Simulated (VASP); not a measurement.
Write the native input for VASP 6.6.1 that does the following.

* Task: single point
* Functional: PBE
* Potentials or basis: VASP PAW PBE potentials, release 64 (Zr_sv, Cu, Mn_pv, S)
* Cutoff: 520 eV
* k mesh: 6 × 5 × 5
* Occupations: fermi-dirac, width 0.05 eV
* Spin: collinear spin, ferromagnetic start
* Starting moments: [0.0, 0.6, 0.6, 4.0, 0.0, 0.0, 0.0, 0.0] μB
* Further INCAR settings: ALGO = Normal; EDIFF = 1e-07; NBANDS = 50

The structure of ZrMnCu2S4 lies in POSCAR:

```
ZrMnCu2S4
1.0
    4.7349153598      0.0000000000      0.0000000000
   -0.0058594513      6.2148110962      0.0000000000
   -2.3669415186     -2.7633924878      5.4124462203
Zr Cu Mn S
1 2 1 4
Direct
    0.4749500000      0.8184730000      0.9607950000
    0.6800360000      0.4141190000      0.3483640000
    0.0872590000      0.7018020000      0.1785310000
    0.2591300000      0.2240780000      0.5153140000
    0.0109230000      0.9651180000      0.0046830000
    0.4825160000      0.4507080000      0.9826600000
    0.2433820000      0.6139790000      0.4904190000
    0.7148680000      0.1003990000      0.4368860000
```

The cell comes from a database or a generator and needn't be the stable form of this composition.

The cell isn't the ideal one: atoms moved at random, drawn with an rms of 0.05 Å.

One way to write it, as run:

INCAR

```
SYSTEM = ZrMnCu2S4
PREC = Accurate ; ENCUT = 520
EDIFF = 1E-7 ; ISMEAR = -1
SIGMA = 0.05 ; LREAL = .False.
LASPH = .True. ; NELM = 120
ALGO = Normal ; ISIF = 2
LWAVE = .False. ; LCHARG = .False.
ISPIN = 2 ; MAGMOM = 0 0.6 0.6 4 0 0 0 0
LORBIT = 11 ; LMAXMIX = 4
GGA = PE ; NBANDS = 50
```

KPOINTS

```
regular mesh
0
Gamma
  6 5 5
  0 0 0
```

Potentials or basis: VASP PAW PBE potentials, release 64 (Zr_sv, Cu, Mn_pv, S).

Command:

```bash
$ cat potpaw_PBE.64/Zr_sv/POTCAR potpaw_PBE.64/Cu/POTCAR potpaw_PBE.64/Mn_pv/POTCAR potpaw_PBE.64/S/POTCAR > POTCAR
$ mpirun -np 1 vasp_std > vasp.out
```

It gave:

- Pressure: 0.5 GPa
- Largest force: 0.856 eV/Å
- Band gap on the k mesh: 0.23 eV, indirect (least direct gap 0.42 eV)
- Net moment: 4.99 μB per cell
- Site moments: Zr +0.08; Cu +0.07, +0.05; Mn +4.20; S +0.04, +0.02, +0.05 μB
- Valence electrons inside the program's atomic spheres: Zr 9.76; Cu 9.89, 9.93; Mn 11.36; S 3.76, 3.73, 3.74

Caveat: an odd mesh through Γ misses points on the zone boundary, where band edges often lie; only a ferromagnetic start was run, and an antiferromagnetic order may lie lower in energy.

Run time: 24 min on 1 thread of Intel(R) Xeon(R) Platinum 8488C (Sapphire Rapids), on a shared host, peak memory 0.99 GiB.
